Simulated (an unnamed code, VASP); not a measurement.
# Ag (fcc): VASP beside the unnamed code

One calculation is typed for both programs; each brings its own data sets. How far apart do they land? The cell is taken from a series of runs on this material, whose earlier steps may have relaxed, scaled, displaced or heated it; both programs get it as it stands.

Method: plane waves, with VASP 6.6.1 beside it; PBE0, in the unnamed code.

### Step 1. The starting structure

Symmetry: Fm-3m, No. 225, cubic system. The conventional cell has a = 4.148 Å, b = 4.148 Å, c = 4.148 Å, α = 90.00°, β = 90.00°, γ = 90.00°. Nearest to Ag lie 12 Ag at 2.93 Å.

### Step 2. The unnamed code: single point, PBE0

The unnamed code runs on its default PAW (the set named soft_2) files.

A single point takes one fixed geometry, so differences don't come from the geometry; what else differs is listed under the comparison.

input.yaml reads:

```yaml
crystal:
  lattice:
    - [0.0, 2.0739592913, 2.0739592913]
    - [2.0739592913, 0.0, 2.0739592913]
    - [2.0739592913, 2.0739592913, 0.0]
  atoms:
    - { symbol: Ag, position: [0.0, 0.0, 0.0] }
basis:
  ecutwfc: 420
  xc_grid: 2
hamiltonian:
  xc: pbe0
kpoints:
  mp_grid: { grid: [9, 9, 9] }
scf:
  occupations: { method: fermi_dirac, width: 0.05 }
  max_iter: 150
output:
  forces: true
  stress: true
checkpoint:
  write: "../pbe0.run"
  compress: false
  write_wavefunctions: false
  write_every: 100000
```

Run with:

```bash
$ dft run input.yaml --threads 4 --pin off --max-ram 9420MiB --backend cpu --events-out ev --progress --plain --runs-dir out
```

Numbers of over 12 decimals in the logs are rounded to 6 here.

What it wrote:

```text
Warning: output.stress: scf.convergence.dr2_threshold = 1e-7 eV (the SCF's general default) is looser than the 1e-10 eV advised for a printed stress (1e-10 eV for each atom of the cell: 1). What an SCF threshold leaves in a stress goes as its square root, and in the free energy as the threshold itself, and one threshold admits the most on a small cell: [figures from the program's tests cut] Set scf.convergence.dr2_threshold to 1e-10 eV or tighter. The threshold is an SCF's pass mark: one that does not reach it within its budget of iterations ends unconverged, or closes short of it on a stop that the run arms, and scf.convergence.dr2_threshold's page says what that costs each kind of run
Warning: output.stress: scf.exx.energy_threshold = 1e-6 eV is looser than the 1e-8 eV advised for a stress under a hybrid functional (1e-8 eV for each atom of the cell: 1). Every SCF of the exchange loop can meet its threshold on dr2 while the loop round them stops early: no threshold on dr2 bounds what that leaves in the stress. Set scf.exx.energy_threshold to 1e-8 eV or tighter. The threshold is the loop's pass mark: a loop that does not reach it within its budget of cycles ends unconverged, and scf.exx.energy_threshold's page has the law
Engine: dft, aarch64-unknown-linux-gnu
Pseudopotentials: kind: paw
Pseudopotential: Ag, paw, valence charge 19, recommended cutoff 420 eV (normal), Ag.paw
Functional definition: PBE0
  parameter a = 0.25
  parameter kappa = 0.804
  parameter beta = 0.066725
  exchange = (1 - a)*pbe_x(kappa = kappa, mu = beta*pi^2/3) + a*exact_x
  correlation = pbe_c(beta = beta)
Crystal: 1 atoms, lattice volume = 17.841 Å³
Basis set: ecut = 420 eV, 339 PW (Γ), exchange–correlation on 40×40×40 points (8 copies of the dense FFT grid, shifted against one another)
Bands: 14, of which v1, the nominal top of the filled ones, is band 10 counted from 1 (9 counted from 0)
Symmetry: 48 space group operations
Space group: Fm-3m (ITA 225), of the structure as read, at distance tolerance 2.6e-5 Å
k-points: 35 of 729
Non-local potential: Ag, projectors of the file, l = 0: 3, l = 1: 2, l = 2: 2, l = 3: 1
PAW form: soft (Blöchl's): semilocal exchange-correlation on the pseudo side does not see the compensation charge
PAW frozen core: Ag, regenerated for the run's functional, and the local potential with it (the file was generated under x = pbe(κ = 0.804, μ = 0.219515), c = pbe(β = 0.066725))
PAW one-centre angular grid: Ag, 590 points (default); XC on 64 Gauss nodes
Initial density: superposition of atomic densities (neutral atoms: chi_scale 0, normalization atom), corrected by the library's trained network
Initial wavefunctions: pseudopotential atomic-orbital guess
Functional: x = pbe(κ = 0.804, μ = 0.219515), c = pbe(β = 0.066725), warm-up for x = 0.75 pbe(κ = 0.804, μ = 0.219515) + 0.25 exact, c = pbe(β = 0.066725)
SCF iter   1: F=—  HF=-7590.572008 eV  |F-HF|=—  |Δ(HF+E_count)|=         —  Δρ=2.52e-3  dr2=7.81e-4  ethr=1.77e-3  ⟨swp⟩=7.2  Hψ=2066  notcnv=0
preconditioner: auto → none  [insulator: Δε(μ)=0.560 eV  Ē_g=15.794 eV  σ=0.050 eV  W_gap=0.95  n_scr=8 (ndim 8)  ℏωp=29.2 eV  f_vac=0.000  D(μ)=0.08/eV (n_scr^D=0)]
SCF iter   2: F=—  HF=-7590.571984 eV  |F-HF|=—  |Δ(HF+E_count)|=   2.45e-5  Δρ=1.09e-3  dr2=1.81e-4  ethr=4.11e-6  ⟨swp⟩=3.1  Hψ=1207  notcnv=0  defer=2
iter 3 solved again at ethr=3.89e-8 eV; its pass at ethr=9.53e-7 eV (dr2=7.40e-6 eV) is discarded
SCF iter   3: F=—  HF=-7590.571947 eV  |F-HF|=—  |Δ(HF+E_count)|=   3.71e-5  Δρ=3.44e-4  dr2=7.42e-6  ethr=3.89e-8  ⟨swp⟩=2.0  Hψ=1816  notcnv=0
SCF iter   4: F=-7590.571964 eV  HF=-7590.571964 eV  |F-HF|=3.39e-8  |Δ(HF+E_count)|=   1.72e-5  Δρ=2.09e-5  dr2=3.14e-8  ethr=3.89e-8  ⟨swp⟩=3.0  Hψ=928  notcnv=0
SCF 1 converged in 4 iterations: F = -7590.571964 eV  dr2 = 3.14e-8
  greatest PAW one-centre occupation: 1.000 electrons in one spin orbital (limit 2), on the Ag atom at site 0 (counted from 0), in its partial waves of l = 0
Initial density: handed on by an earlier stage of this run
Initial wavefunctions: those handed on with the density
Functional: x = 0.75 pbe(κ = 0.804, μ = 0.219515) + 0.25 exact, c = pbe(β = 0.066725)
Frozen-core exchange: fock
iter 1 solved again at ethr=1.76e-4 eV; its pass at ethr=1.00e-1 eV (dr2=3.35e-2 eV) is discarded
SCF iter   1: F=—  HF=-7593.213023 eV  |F-HF|=—  |Δ(HF+E_count)|=         —  Δρ=1.36e-2  dr2=3.70e-2  ethr=1.76e-4  ⟨swp⟩=3.3  Hψ=2042  notcnv=0
preconditioner: auto → none  [insulator: Δε(μ)=1.004 eV  Ē_g=18.796 eV  σ=0.050 eV  W_gap=0.95  n_scr=8 (ndim 8)  ℏωp=29.2 eV  f_vac=0.000  D(μ)=0.08/eV (n_scr^D=0)]
SCF iter   2: F=—  HF=-7593.207904 eV  |F-HF|=—  |Δ(HF+E_count)|=   5.12e-3  Δρ=4.76e-3  dr2=1.49e-3  ethr=1.76e-4  ⟨swp⟩=3.0  Hψ=1189  notcnv=0
SCF iter   3: F=—  HF=-7593.207336 eV  |F-HF|=—  |Δ(HF+E_count)|=   5.68e-4  Δρ=1.80e-3  dr2=4.03e-4  ethr=7.11e-6  ⟨swp⟩=3.0  Hψ=999  notcnv=0
SCF iter   4: F=—  HF=-7593.207278 eV  |F-HF|=—  |Δ(HF+E_count)|=   5.76e-5  Δρ=5.92e-4  dr2=4.48e-5  ethr=1.64e-6  ⟨swp⟩=2.7  Hψ=859  notcnv=0
SCF iter   5: F=-7593.207272 eV  HF=-7593.207272 eV  |F-HF|=5.07e-7  |Δ(HF+E_count)|=   5.92e-6  Δρ=7.98e-5  dr2=1.04e-6  ethr=1.83e-7  ⟨swp⟩=3.0  Hψ=926  notcnv=0  defer=1
SCF 2 stopped early in 5 iterations: F = -7593.207272 eV  dr2 = 1.04e-6
  greatest PAW one-centre occupation: 1.001 electrons in one spin orbital (limit 2), on the Ag atom at site 0 (counted from 0), in its partial waves of l = 0
hybrid outer 1: dexx = +6.674e-3 eV, tail = 1.62e-5 eV
Frozen-core exchange: fock
SCF iter   1: F=—  HF=-7593.207414 eV  |F-HF|=—  |Δ(HF+E_count)|=         —  Δρ=7.77e-5  dr2=4.83e-7  ethr=4.27e-7  ⟨swp⟩=4.5  Hψ=1338  notcnv=0
preconditioner: auto → none  [insulator: Δε(μ)=0.977 eV  Ē_g=18.660 eV  σ=0.050 eV  W_gap=0.94  n_scr=8 (ndim 8)  ℏωp=29.2 eV  f_vac=0.000  D(μ)=0.08/eV (n_scr^D=0)]
SCF iter   2: F=—  HF=-7593.207414 eV  |F-HF|=—  |Δ(HF+E_count)|=   5.05e-8  Δρ=3.67e-5  dr2=6.32e-8  ethr=2.48e-9  ⟨swp⟩=3.1  Hψ=938  notcnv=0  defer=1
SCF iter   3: F=-7593.207414 eV  HF=-7593.207414 eV  |F-HF|=4.75e-10  |Δ(HF+E_count)|=   1.12e-8  Δρ=4.44e-6  dr2=8.07e-10  ethr=3.29e-10  ⟨swp⟩=3.1  Hψ=1030  notcnv=0  defer=1
SCF 3 converged in 3 iterations: F = -7593.207414 eV  dr2 = 8.07e-10
  Residual-converged pass: ⟨swp⟩=3.0  Hψ=932  notcnv=0  max |occ|·‖R‖ = 2.3e-6 eV (tolerance 2.4e-6 eV)  dr2=8.40e-10  dr2_onsite=4.42e-10  max |Δocc| = 1.6e-13
hybrid outer 2: dexx = +2.177e-7 eV, tail = 1.53e-8 eV, Δε = 2.93e-3 eV (about 9.90e-5 eV left of the loop's levels)
hybrid SCF converged: 2 outer / 8 inner (+4 warm-up), last move |dexx| = 2.18e-7 eV, tail = 1.53e-8 eV
Stability not checked: this state was not tested for a lower state beside it, because the functional holds exact exchange (a hybrid, or Hartree-Fock), whose exchange loop this test does not read (fock_operator; see scf.lower_state_search)
Free energy (F): -7593.207414 eV
Frozen-core exchange: fock
Harris-Foulkes:  -7593.207414 eV  (|F-HF|=4.75e-10)
Internal energy: -7593.206582 eV  (E = F + TS)
E sigma→0 (E₀):  -7593.206998 eV
Entropy (-TS):   -0.000832 eV (-0.832 meV/atom)
Fermi energy:    16.783157 eV
--- Per-component energies (eV) ---
  E_band       = -307.028658
  E_kinetic    = 528.521259
  E_local      = -2270.592265  (includes V_loc(G=0)·N_el)
  E_nonlocal   = 81.176115
  E_hartree    = 1031.716026
  E_xc         = -142.365303
  E_vxc        = -180.686222  (∫ρ·V_xc dr)
  E_exx        = -87.686872  (= α·E_x^exact, valence–valence)
  E_paw        = -3860.460635  (= ΣΔE_a)
  E_vpaw       = -353.507436  (= ΣTr[D̂ρ^β])
  E_aug_tail   = 0.000330  (compensation charges beyond the density's cutoff)
  E_ewald      = -2872.930091
  E_core_change = -0.585141  (= ΣΔE_core)
  E_smearing   = -0.000832  (= −TS)
  E_closure    = -0.000004  (closes the sum)
  Σ components = -7593.207414   (vs F -7593.207414, Δ=9.09e-13)
--- Forces (eV/Å), atoms counted from 1 ---
  atom   1  Ag     0.00000000     0.00000000    -0.00000000
  max |Σ_I F_I| component: 1.89e-31 eV/Å
--- Stress (GPa, compression-positive) ---
       -0.896668       0.000000      -0.000000
        0.000000      -0.896668      -0.000000
        0.000000       0.000000      -0.896668
  P = ⅓ Tr σ = -0.8967 GPa (-8.967 kbar)
--- Band table (eV; the first three rows and the last of 35) ---
  k-point 0: bands = [... 6 lower, 9.8281, 9.8281, 10.8237, 10.8237, 33.2038, 36.7690]
  k-point 1: bands = [... 6 lower, 9.9270, 9.9270, 10.7966, 10.7966, 32.9748, 34.5436]
  k-point 2: bands = [... 6 lower, 10.0347, 10.1425, 10.8998, 10.8998, 29.4092, 33.9110]
  k-point 34: bands = [... 6 lower, 9.8606, 10.9275, 11.8305, 20.9533, 23.9251, 24.9085]
  guard bands above this table: 2 of the run's 14 bands. The solve was not asked for them (output.publish_guard_bands: true or output.eigenvalues: true publishes all)
```

Run time: 68 s. Hardware: 4 threads of Arm Neoverse V2, overloaded host; peak memory 1.3 GiB.

In the SCF lines HF is the Harris–Foulkes energy and dr2 the Hartree energy of the density residual, in eV; the loop may stop once dr2 is under the threshold and the program's other checks hold. Hψ counts applications of the Hamiltonian.

The run ends at a pressure of -0.90 GPa.

### Step 3. VASP: single point, PBE0

The same cell, functional, mesh and smearing now go to VASP, with its own data sets.

Lines of VASP's logs that name or quote its potential files are left out.

The run reads the wave functions of an earlier VASP run, which isn't shown here.

INCAR reads:

```
SYSTEM = Ag
PREC = Accurate
ENCUT = 400
EDIFF = 1E-06
NELM = 100
ISMEAR = -1
SIGMA = 0.05
LREAL = .FALSE.
ALGO = Normal
LHFCALC = .TRUE.
AEXX = 0.25
GGA = PE
LASPH = .TRUE.
NBANDS = 11
PRECFOCK = Fast
LORBIT = 11
LWAVE = .FALSE.
LCHARG = .FALSE.
KPAR = 8
ISIF = 2
```

POSCAR reads:

```
Ag
1.0
    0.0000000000      2.0739592913      2.0739592913
    2.0739592913      0.0000000000      2.0739592913
    2.0739592913      2.0739592913      0.0000000000
Ag
1
Direct
    0.0000000000      0.0000000000      0.0000000000
```

KPOINTS reads:

```
Automatic mesh
0
Gamma
9 9 9
0 0 0
```

Potentials, in the order of the species: Ag (PBE family, release 64).

Run with:

```bash
$ mpirun -np 8 vasp_std
```

What it wrote:

```text
[banner, memory and clock lines left out]
running    8 mpi-ranks, on    1 nodes
 distrk:  each k-point on    1 cores,    8 groups
 distr:  one band on    1 cores,    1 groups

 POSCAR found type information on POSCAR Ag
 POSCAR found :  1 types and       1 ions
|                                                                             |
|           W    W    AA    RRRRR   N    N  II  N    N   GGGG   !!!           |
|           W    W   A  A   R    R  NN   N  II  NN   N  G    G  !!!           |
|           W    W  A    A  R    R  N N  N  II  N N  N  G       !!!           |
|           W WW W  AAAAAA  RRRRR   N  N N  II  N  N N  G  GGG   !            |
|           WW  WW  A    A  R   R   N   NN  II  N   NN  G    G                |
|           W    W  A    A  R    R  N    N  II  N    N   GGGG   !!!           |
|                                                                             |
|     For optimal performance we recommend to set                             |
|       NCORE = 2 up to number-of-cores-per-socket                            |
|     NCORE specifies how many cores store one orbital (NPAR=cpu/NCORE).      |
|     This setting can greatly improve the performance of VASP for DFT.       |
|     The default, NCORE=1 might be grossly inefficient on modern             |
|     multi-core architectures or massively parallel machines. Do your        |
|     Unfortunately you need to use the default for GW and RPA                |
|     calculations (for HF NCORE is supported but not extensively tested      |
|     yet).                                                                   |
|                                                                             |

 LDA part: xc-table for (Slater+PW92), standard interpolation
 found WAVECAR, reading the header
 POSCAR, INCAR and KPOINTS ok, starting setup
 FFT: planning ... GRIDC
 FFT: planning ... GRID_SOFT
 FFT: planning ... GRID
 reading WAVECAR
 the WAVECAR file was read successfully
 initial charge from wavefunction
 entering main loop
       N       E                     dE             d eps       ncg     rms          rms(c)
DAV:   1    -0.308238665550E+01   -0.30824E+01   -0.48828E-01   782   0.477E+00    0.954E-01
DAV:   2    -0.307623744276E+01    0.61492E-02   -0.25532E-02   860   0.187E+00    0.670E-01
DAV:   3    -0.307472539337E+01    0.15120E-02   -0.95190E-03   842   0.100E+00    0.499E-01
DAV:   4    -0.307493451074E+01   -0.20912E-03   -0.68240E-04   857   0.225E-01    0.326E-01
DAV:   5    -0.307490325411E+01    0.31257E-04   -0.20955E-05   809   0.543E-02    0.187E-01
DAV:   6    -0.307489034761E+01    0.12906E-04   -0.12605E-05   809   0.390E-02    0.106E-01
DAV:   7    -0.307488672341E+01    0.36242E-05   -0.87460E-07   430   0.100E-02    0.625E-02
DAV:   8    -0.307488507376E+01    0.16496E-05   -0.10837E-07   427   0.312E-03    0.377E-02
DAV:   9    -0.307488435360E+01    0.72016E-06   -0.76275E-08   418   0.211E-03
   1 F= -.30748844E+01 E0= -.30744615E+01  d E =-.845726E-03
```

Hardware: 8 MPI ranks of Intel Xeon 6975P-C (Granite Rapids), shared host.

OUTCAR, selected parts (step 3):

```text
ion  position               nearest neighbor table
   1  0.000  0.000  0.000-

  LATTYP: Found a face centered cubic cell.
 ALAT       =     4.1479185826

 Subroutine GETGRP returns: Found 48 space group operations
 (whereof 48 operations were pure point group operations)

The static configuration has the point symmetry O_h .

 Found     35 irreducible k-points:

   k-points           NKPTS =     35   k-points in BZ     NKDIM =    729   number of bands    NBANDS=     11

   dimension x,y,z NGX =    20 NGY =   20 NGZ =   20
   dimension x,y,z NGXF=    40 NGYF=   40 NGZF=   40

   ENCUT  =  400.0 eV  29.40 Ry    5.42 a.u.   4.78  4.78  4.78*2*pi/ulx,y,z

   NELECT =      11.0000    total number of electrons

 k-points in reciprocal lattice and weights: Automatic mesh
   0.00000000  0.00000000  0.00000000       0.001
   0.11111111  0.00000000  0.00000000       0.011
   0.22222222  0.00000000  0.00000000       0.011
   0.33333333  0.00000000  0.00000000       0.011
   0.44444444  0.00000000  0.00000000       0.011
   0.11111111  0.11111111  0.00000000       0.008
   0.22222222  0.11111111  0.00000000       0.033
   0.33333333  0.11111111  0.00000000       0.033
   0.44444444  0.11111111  0.00000000       0.033
[...]
-0.33333333  0.44444444  0.11111111       0.033
  -0.33333333  0.44444444  0.22222222       0.033

  exchange ACFDT corr.  =         0.00000000  see jH, gK, PRB 81, 115126

 average (electrostatic) potential at core
       1 -64.5962

 E-fermi :   8.2654

 k-point     1 :       0.0000    0.0000    0.0000
  band No.  band energies     occupation
    ...
      2       1.2799      2.00000
      3       1.2799      2.00000
      4       1.2799      2.00000
      5       2.2678      2.00000
      6       2.2678      2.00000
      7      24.9066      0.00000
      8      28.4294      0.00000
      9      28.4294      0.00000
     10      28.4294      0.00000
     11      32.9369      0.00000

 k-point     2 :       0.1111    0.0000    0.0000
  band No.  band energies     occupation
    ...
      2       1.2202      2.00000
      3       1.3786      2.00000
      4       1.3786      2.00000
      5       2.2416      2.00000
      6       2.2416      2.00000
      7      24.6050      0.00000
      8      26.1665      0.00000
      9      28.5370      0.00000
     10      28.5370      0.00000
     11      32.3714      0.00000

 k-point     3 :       0.2222    0.0000    0.0000
  band No.  band energies     occupation
    ...
      2       1.4855      2.00000
      3       1.4855      2.00000
      4       1.5922      2.00000
      5       2.3444      2.00000
      6       2.3444      2.00000
      7      20.8995      0.00000
      8      25.5807      0.00000
      9      28.5154      0.00000
     10      28.5154      0.00000
     11      31.5368      0.00000

  Total       -0.1492034     -0.1492034     -0.1492034      0.0000000     -0.0000000      0.0000000
  in kB      -13.3985794    -13.3985794    -13.3985794      0.0000000     -0.0000000      0.0000000
  external PRESSURE =     -13.3985794 kB  Pullay stress =       0.0000000 kB

  energy-cutoff  :      400.00
  volume of cell :       17.84
      direct lattice vectors                 reciprocal lattice vectors
     0.000000000  2.073959291  2.073959291    -0.241084771  0.241084771  0.241084771
     2.073959291  0.000000000  2.073959291     0.241084771 -0.241084771  0.241084771
     2.073959291  2.073959291  0.000000000     0.241084771  0.241084771 -0.241084771

 POSITION                                       TOTAL-FORCE (eV/Angst)
 -----------------------------------------------------------------------------------
      0.00000      0.00000      0.00000         0.000000      0.000000     -0.000000
 -----------------------------------------------------------------------------------
    total drift:                                0.000000     -0.000000     -0.000000

  FREE ENERGIE OF THE ION-ELECTRON SYSTEM (eV)
  ---------------------------------------------------
  free  energy   TOTEN  =        -3.0748843536 eV

  energy  without entropy=       -3.0740386278  energy(sigma->0) =       -3.07446149

 total charge
# of ion       s       p       d       tot
------------------------------------------
    1        0.421   0.259   9.233   9.913

[... 3 further parts left out ...]
```

The run ends at a pressure of -1.34 GPa.

### Step 4. Comparison

Known differences besides the potentials themselves: exact exchange at q = 0 is treated differently, which shows on coarse meshes; VASP keeps PBE cores, the unnamed code makes them for the functional; the data sets hold 19 valence electrons in the unnamed code (on its default PAW (the set named soft_2) files) and 11 in VASP; the cutoff is 420 eV in the unnamed code and 400 eV in VASP; VASP takes a coarser grid for exact exchange (PRECFOCK = Fast). Total energies have different zeros and are not compared.

Compared:

| quantity | unnamed code | VASP | difference |
| --- | --- | --- | --- |
| pressure (GPa) | -0.90 | -1.34 | +0.44 |

### Step 5. What came out

- difference in pressure (single point, PBE0): 0.44 GPa

In words: The difference in pressure is 0.44 GPa (single point, PBE0), within the 1 GPa picked in this series as the mark of a large difference. The data sets hold unlike numbers of valence electrons (19 in the unnamed code and 11 in VASP), so part of the differences may come from the potentials. Such differences can come from data sets, numerical settings and the points named under the comparisons, not from the functional's error against experiment.

[Lines on the potential files, build, host, timing and source positions are cut from VASP's logs without a mark.]

[Logs are printed without paths, hosts, clocks, repeated set-up lines and the standing remarks that a program may print on its own settings, such as how far it seeks lower states.]

[Hosts, paths, dates, database ids (printed as entryN), source tags and the programs' standing remarks are cut or masked in the printed files.]

[VASP runs that did not converge can be left out without a line of their own.]
